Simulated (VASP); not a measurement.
# K2PdC2 (P3m1) in VASP: single point with PBEsol

Aim: the single point of K2PdC2 with PBEsol.

All numbers are computed with VASP 6.6.1; they aren't measurements. Logs are shortened: lines on timing, memory, paths and dates and some standing lists are left out, and cuts for length are marked.

## (1) The cell of the first run

Symmetry: P3m1, No. 156, trigonal system. The conventional cell has a = 5.118 Å, b = 5.118 Å, c = 5.258 Å, α = 90.00°, β = 90.00°, γ = 120.00°. K (site symmetry 3m) has 6 C at 2.98 to 3.39 Å and 3 Pd at 3.30 Å and 3 K at 3.75 Å within 3.9 Å. K (site symmetry 3m) has 6 C at 3.03 to 3.52 Å and 3 Pd at 3.30 Å and 3 K at 3.75 Å within 4.0 Å. Within 2.5 Å of Pd (site symmetry 3m) lie 2 C at 1.87 to 2.12 Å. C (site symmetry 3m) has 1 C at 1.26 Å within 1.7 Å. Within 1.7 Å of C (site symmetry 3m) lie 1 C at 1.26 Å.

## (2) Single point, PBEsol

Input file INCAR:

```
SYSTEM = K2PdC2
PREC = Accurate ; ENCUT = 600
EDIFF = 1E-6 ; ISMEAR = 0
SIGMA = 0.05 ; LREAL = .FALSE.
LASPH = .TRUE. ; NELM = 120
ALGO = Normal ; ISIF = 2
LWAVE = .FALSE. ; LCHARG = .TRUE.
GGA = PS ; LELF = .TRUE.
LVHAR = .TRUE. ; NBANDS = 26
GGA_COMPAT = .FALSE.
```

Input file KPOINTS:

```
Automatic mesh
0
G
  6 6 6
  0 0 0
```

Input file POSCAR:

```
K2PdC2
1.0
    5.1181840614      0.0000000000      0.0000000000
   -2.5590920307      4.4324774185      0.0000000000
    0.0000000000      0.0000000000      5.2581371800
K Pd C
2 1 2
Direct
    0.6666666667      0.3333333333      0.7201982100
    0.3333333333      0.6666666667      0.2798017900
    0.0000000000      0.0000000000      0.0000000000
    0.0000000000      0.0000000000      0.6439694576
    0.0000000000      0.0000000000      0.4035758976
```

Potentials or basis: VASP PAW PBE potentials, release 64 (K_sv, Pd, C).

Command:

```
$ cat potpaw_PBE.64/K_sv/POTCAR potpaw_PBE.64/Pd/POTCAR potpaw_PBE.64/C/POTCAR > POTCAR
$ mpirun -np 1 vasp_std > vasp.out
```

OUTCAR:

```text
SYSTEM = K2PdC2
   PREC = Accurate
   ENCUT = 600
   EDIFF = 1E-6
   ISMEAR = 0
   LREAL = .FALSE.
   LASPH = .TRUE.
   NELM = 120
   ISIF = 2
   GGA = PS

 ion  position               nearest neighbor table
   1  0.667  0.333  0.720-   3 3.30   3 3.30   3 3.30   2 3.75   2 3.75   2 3.75
   2  0.333  0.667  0.280-   3 3.30   3 3.30   3 3.30   1 3.75   1 3.75   1 3.75
   3  0.000  0.000  0.000-   4 1.87   5 2.12   1 3.30   2 3.30   1 3.30   2 3.30   1 3.30   2 3.30

   4  0.000  0.000  0.644-   5 1.26   3 1.87
   5  0.000  0.000  0.404-   4 1.26   3 2.12

  LATTYP: Found a hexagonal cell.
 ALAT       =     5.1181840614
 C/A-ratio  =     1.0273442918

  Lattice vectors:

 A1 = (   5.1181840614,   0.0000000000,   0.0000000000)
 A2 = (  -2.5590920307,   4.4324774185,   0.0000000000)
 A3 = (   0.0000000000,   0.0000000000,   5.2581371800)

Analysis of symmetry for initial positions (statically):
=====================================================================
 Subroutine PRICEL returns:
 Original cell was already a primitive cell.

 Routine SETGRP: Setting up the symmetry group for a
 hexagonal supercell.

 Subroutine GETGRP returns: Found  6 space group operations
 (whereof  6 operations were pure point group operations)
 out of a pool of 24 trial point group operations.

The static configuration has the point symmetry C_3v.

Analysis of symmetry for dynamics (positions and initial velocities):
=====================================================================
 Subroutine PRICEL returns:
 Original cell was already a primitive cell.

 Routine SETGRP: Setting up the symmetry group for a
 hexagonal supercell.

 Subroutine GETGRP returns: Found  6 space group operations
 (whereof  6 operations were pure point group operations)
 out of a pool of 24 trial point group operations.

The dynamic configuration has the point symmetry C_3v.

 Subroutine INISYM returns: Found  6 space group operations
 (whereof  6 operations are pure point group operations),
 and found     1 'primitive' translations

----------------------------------------------------------------------------------------

                                     Primitive cell

  volume of cell :     119.2873

  direct lattice vectors                    reciprocal lattice vectors
     5.118184061  0.000000000  0.000000000     0.195381797  0.112803733  0.000000000
    -2.559092031  4.432477419  0.000000000     0.000000000  0.225607466  0.000000000
     0.000000000  0.000000000  5.258137180     0.000000000  0.000000000  0.190181421

  length of vectors
     5.118184061  5.118184061  5.258137180     0.225607466  0.225607466  0.190181421

  position of ions in fractional coordinates (direct lattice)
     0.666666667  0.333333333  0.720198210
     0.333333333  0.666666667  0.279801790
     0.000000000  0.000000000  0.000000000
     0.000000000  0.000000000  0.643969458
     0.000000000  0.000000000  0.403575898

  ion indices of the primitive-cell ions
   primitive index   ion index
                 1           1
                 2           2
                 3           3
                 4           4
                 5           5

----------------------------------------------------------------------------------------

 KPOINTS: Automatic mesh

Automatic generation of k-mesh.
 Grid dimensions read from file:
 generate k-points for:    6    6    6

 Generating k-lattice:

  Cartesian coordinates                     Fractional coordinates (reciprocal lattice)
     0.032563633  0.018800622  0.000000000     0.166666667  0.000000000  0.000000000
     0.000000000  0.037601244  0.000000000     0.000000000  0.166666667  0.000000000
     0.000000000  0.000000000  0.031696903     0.000000000  0.000000000  0.166666667

  Length of vectors
     0.037601244  0.037601244  0.031696903

  Shift w.r.t. Gamma in fractional coordinates (k-lattice)
     0.000000000  0.000000000  0.000000000

 Subroutine IBZKPT returns following result:
 ===========================================

 Found     34 irreducible k-points:

 Following reciprocal coordinates:
            Coordinates               Weight
  0.000000  0.000000  0.000000      1.000000
  0.166667 -0.000000  0.000000      6.000000
  0.333333  0.000000  0.000000      6.000000
  0.500000  0.000000  0.000000      3.000000
  0.166667  0.166667  0.000000      6.000000
  0.333333  0.166667  0.000000     12.000000
[... 16 lines left out ...]
  0.500000  0.000000  0.333333      6.000000
  0.166667  0.166667  0.333333     12.000000
 [... further k-points ...]
   k-points           NKPTS =     34   k-points in BZ     NKDIM =     34   number of bands    NBANDS=     26
   number of dos      NEDOS =    301   number of ions     NIONS =      5
   total plane-waves  NPLWV =  74088
   dimension x,y,z NGX =    42 NGY =   42 NGZ =   42
   dimension x,y,z NGXF=    84 NGYF=   84 NGZF=   84
   ions per type =               2   1   2
   NGX,Y,Z   is equivalent  to a cutoff of  13.64, 13.64, 13.28 a.u.
   NGXF,Y,Z  is equivalent  to a cutoff of  27.28, 27.28, 26.56 a.u.
 SYSTEM =  K2PdC2
   PREC   = accura    normal or accurate (medium, high low for compatibility)
   ISTART =      0    job   : 0-new  1-cont  2-samecut
   ICHARG =      2    charge: 1-file 2-atom 10-const
   ISPIN  =      1    spin polarized calculation?
   LNONCOLLINEAR =      F non collinear calculations
   LSORBIT =      F    spin-orbit coupling
   LASPH  =      T    aspherical Exc in radial PAW
   ENCUT  =  600.0 eV  44.10 Ry    6.64 a.u.  10.22 10.22 10.50*2*pi/ulx,y,z
   NELM   =    120;   NELMIN=  2; NELMDL= -5     # of ELM steps
   EDIFF  = 0.1E-05   stopping-criterion for ELM
   LREAL  =      F    real-space projection
   EDIFFG = 0.1E-04   stopping-criterion for IOM
   NSW    =      0    number of steps for IOM
   IBRION =     -1    ionic relax: 0-MD 1-quasi-New 2-CG
   NFREE  =      0    steps in history (QN), initial steepest desc. (CG)
   ISIF   =      2    stress and relaxation
   ISYM   =      2    0-nonsym 1-usesym 2-fastsym
   POTIM  = 0.5000    time-step for ionic-motion
   TEBEG  =    0.0;   TEEND  =   0.0 temperature during run
   PSTRESS=    0.0 pullay stress
   NELECT =      36.0000    total number of electrons
   NUPDOWN=      -1.0000    fix difference up-down
   EMIN   =  10.00;   EMAX   =-10.00  energy-range for DOS
   EFERMI =   0.00;   METHOD = LEGACY
   ISMEAR =     0;   SIGMA  =   0.05  broadening in eV -4-tet -1-fermi 0-gaus
   EFERMI_NEDOS =   21; number of points for ismear=-14 and -15
   IALGO  =     38    algorithm
   IMIX   =      4    mixing-type and parameters
     AMIX     =   0.40;   BMIX     =  1.00
     AMIX_MAG =   1.60;   BMIX_MAG =  1.00
  volume/ion in A,a.u.               =      23.86       161.00
  Fermi-wavevector in a.u.,A,eV,Ry     =   1.098106  2.075119 16.406402  1.205837
  Thomas-Fermi vector in A             =   2.234478
   LORBIT       =      0    0 simple, 1 ext, 2 COOP (PROOUT), +10 PAW based schemes
   GGA     = PS    functional components
   LHFCALC =     F    Hartree Fock is set to
   AEXX    =    0.0000 exact exchange contribution
   IVDW    =     0    specifies the selected vdW correction
   LEPSILON=     F    determine dielectric tensor
   LRPA    =     F    only Hartree local field effects (RPA)
 non-spin polarized calculation
 Gauss-broadening in eV      SIGMA  =   0.05
  energy-cutoff  :      600.00
  volume of cell :      119.29
 maximum number of plane-waves:      4002
 NGX is ok and might be reduce to    42
   NGX = 21   NGY = 21   NGZ = 21

 number of electron      36.0000002 magnetization

 Free energy of the ion-electron system (eV)
  ---------------------------------------------------
  ext. energy  EPLUGINS =         0.00000000
  ---------------------------------------------------
  free energy    TOTEN  =       -27.07589431 eV

  energy without entropy =      -27.07589431  energy(sigma->0) =      -27.07589431

 E-fermi :   1.2102     XC(G=0):  -8.3415

 val. band max:        0.9923461332   @ k =   0.0000   0.0000   0.5000
 cond. band min:       2.3834942064   @ k =   0.5000   0.0000   0.5000
 fundamental gap:      1.3911480732
 Fermi energy:         1.2102097835

 k-point     1 :       0.0000    0.0000    0.0000
  band No.  band energies     occupation
      1     -28.7799      2.00000
      2     -28.7050      2.00000
      3     -12.5843      2.00000
      4     -12.3738      2.00000
      5     -12.3738      2.00000
      6     -12.2724      2.00000
[... 18 lines left out ...]
     25       7.2718      0.00000
     26       7.5071      0.00000

 k-point     2 :       0.1667   -0.0000    0.0000
  band No.  band energies     occupation
      1     -28.7780      2.00000
      2     -28.7063      2.00000
      3     -12.5998      2.00000
      4     -12.4043      2.00000
      5     -12.3846      2.00000
      6     -12.3122      2.00000
[... 18 lines left out ...]
     25       7.1833      0.00000
     26       7.6470      0.00000

 k-point     3 :       0.3333    0.0000    0.0000
  band No.  band energies     occupation
      1     -28.7738      2.00000
      2     -28.7093      2.00000
      3     -12.6858      2.00000
      4     -12.4454      2.00000
      5     -12.4037      2.00000
      6     -12.3211      2.00000
[... 18 lines left out ...]
     25       7.3263      0.00000
     26       7.9095      0.00000

 k-point     4 :       0.5000    0.0000    0.0000
  band No.  band energies     occupation
      1     -28.7716      2.00000
      2     -28.7110      2.00000
      3     -12.7404      2.00000
      4     -12.4396      2.00000
      5     -12.4124      2.00000
      6     -12.3287      2.00000
[... 18 lines left out ...]
     25       7.3862      0.00000
     26       7.7811      0.00000
[... 496 lines left out ...]
      1     -28.7722      2.00000
      2     -28.7106      2.00000
      3     -12.6563      2.00000
      4     -12.4882      2.00000
      5     -12.3800      2.00000
      6     -12.3116      2.00000
[... 18 lines left out ...]
     25       7.2763      0.00000
     26       7.5625      0.00000

 k-point    23 :       0.5000    0.0000    0.3333
  band No.  band energies     occupation
      1     -28.7709      2.00000
      2     -28.7112      2.00000
      3     -12.7109      2.00000
      4     -12.4752      2.00000
      5     -12.3853      2.00000
      6     -12.3383      2.00000
[... 18 lines left out ...]
     25       7.3159      0.00000
     26       7.6560      0.00000

 k-point    24 :       0.1667    0.1667    0.3333
  band No.  band energies     occupation
      1     -28.7728      2.00000
      2     -28.7103      2.00000
      3     -12.6436      2.00000
      4     -12.4601      2.00000
      5     -12.3952      2.00000
      6     -12.2913      2.00000
[... 18 lines left out ...]
     25       7.3096      0.00000
     26       7.6049      0.00000

 [... further k-points ...]

------------------------ aborting loop because EDIFF is reached ----------------------------------------

  FORCE on cell =-STRESS in cart. coord.  units (eV):
  Direction    XX          YY          ZZ          XY          YZ          ZX
  --------------------------------------------------------------------------------------
  -------------------------------------------------------------------------------------
  Total       -0.2939095     -0.2939095      1.0224924      0.0000000      0.0000000      0.0000000
  in kB       -3.9475703     -3.9475703     13.7333449      0.0000000      0.0000000      0.0000000
  external PRESSURE =       1.9460681 kB  Pullay stress =       0.0000000 kB

 VOLUME and BASIS-vectors are now :
 -----------------------------------------------------------------------------
  energy-cutoff  :      600.00
  volume of cell :      119.29
      direct lattice vectors                 reciprocal lattice vectors
     5.118184061  0.000000000  0.000000000     0.195381797  0.112803733  0.000000000
    -2.559092031  4.432477419  0.000000000     0.000000000  0.225607466  0.000000000
     0.000000000  0.000000000  5.258137180     0.000000000  0.000000000  0.190181421

 POSITION                                       TOTAL-FORCE (eV/Angst)
 -----------------------------------------------------------------------------------
      2.55909      1.47749      3.78690         0.000000     -0.000000     -0.012474
     -0.00000      2.95498      1.47124         0.000000     -0.000000     -0.010614
      0.00000      0.00000      0.00000        -0.000000      0.000000      2.515065
      0.00000      0.00000      3.38608        -0.000000      0.000000     -0.850916
      0.00000      0.00000      2.12206        -0.000000      0.000000     -1.641060
 -----------------------------------------------------------------------------------
    total drift:                               -0.000000      0.000000      0.000087

  FREE ENERGIE OF THE ION-ELECTRON SYSTEM (eV)
  ---------------------------------------------------
  free  energy   TOTEN  =       -27.0758943125 eV

  energy  without entropy=      -27.0758943125  energy(sigma->0) =      -27.07589431
```

It took 2.5 min on 1 thread of Intel Xeon 8259CL, shared host; peak memory 0.34 GiB.

Results:

* Free energy: -27.0759 eV
* Pressure: 0.2 GPa
* Largest force: 2.515 eV/Å
* Band gap on the k mesh: 1.39 eV (least direct gap 1.42 eV)

Forces on the atoms (eV/Å):
```
K    0.000  0.000 -0.012
K    0.000  0.000 -0.011
Pd   0.000  0.000  2.515
C    0.000  0.000 -0.851
C    0.000  0.000 -1.641
```

Caveat: the cell differs from its parent crystal (all C atoms moved +0.125 Å, as atom 4 towards its neighbour atom 3 (Pd) at 1.997 Å); the PAW data sets were made with another functional, which shifts forces and pressure a little. A k mesh can miss the band edges.
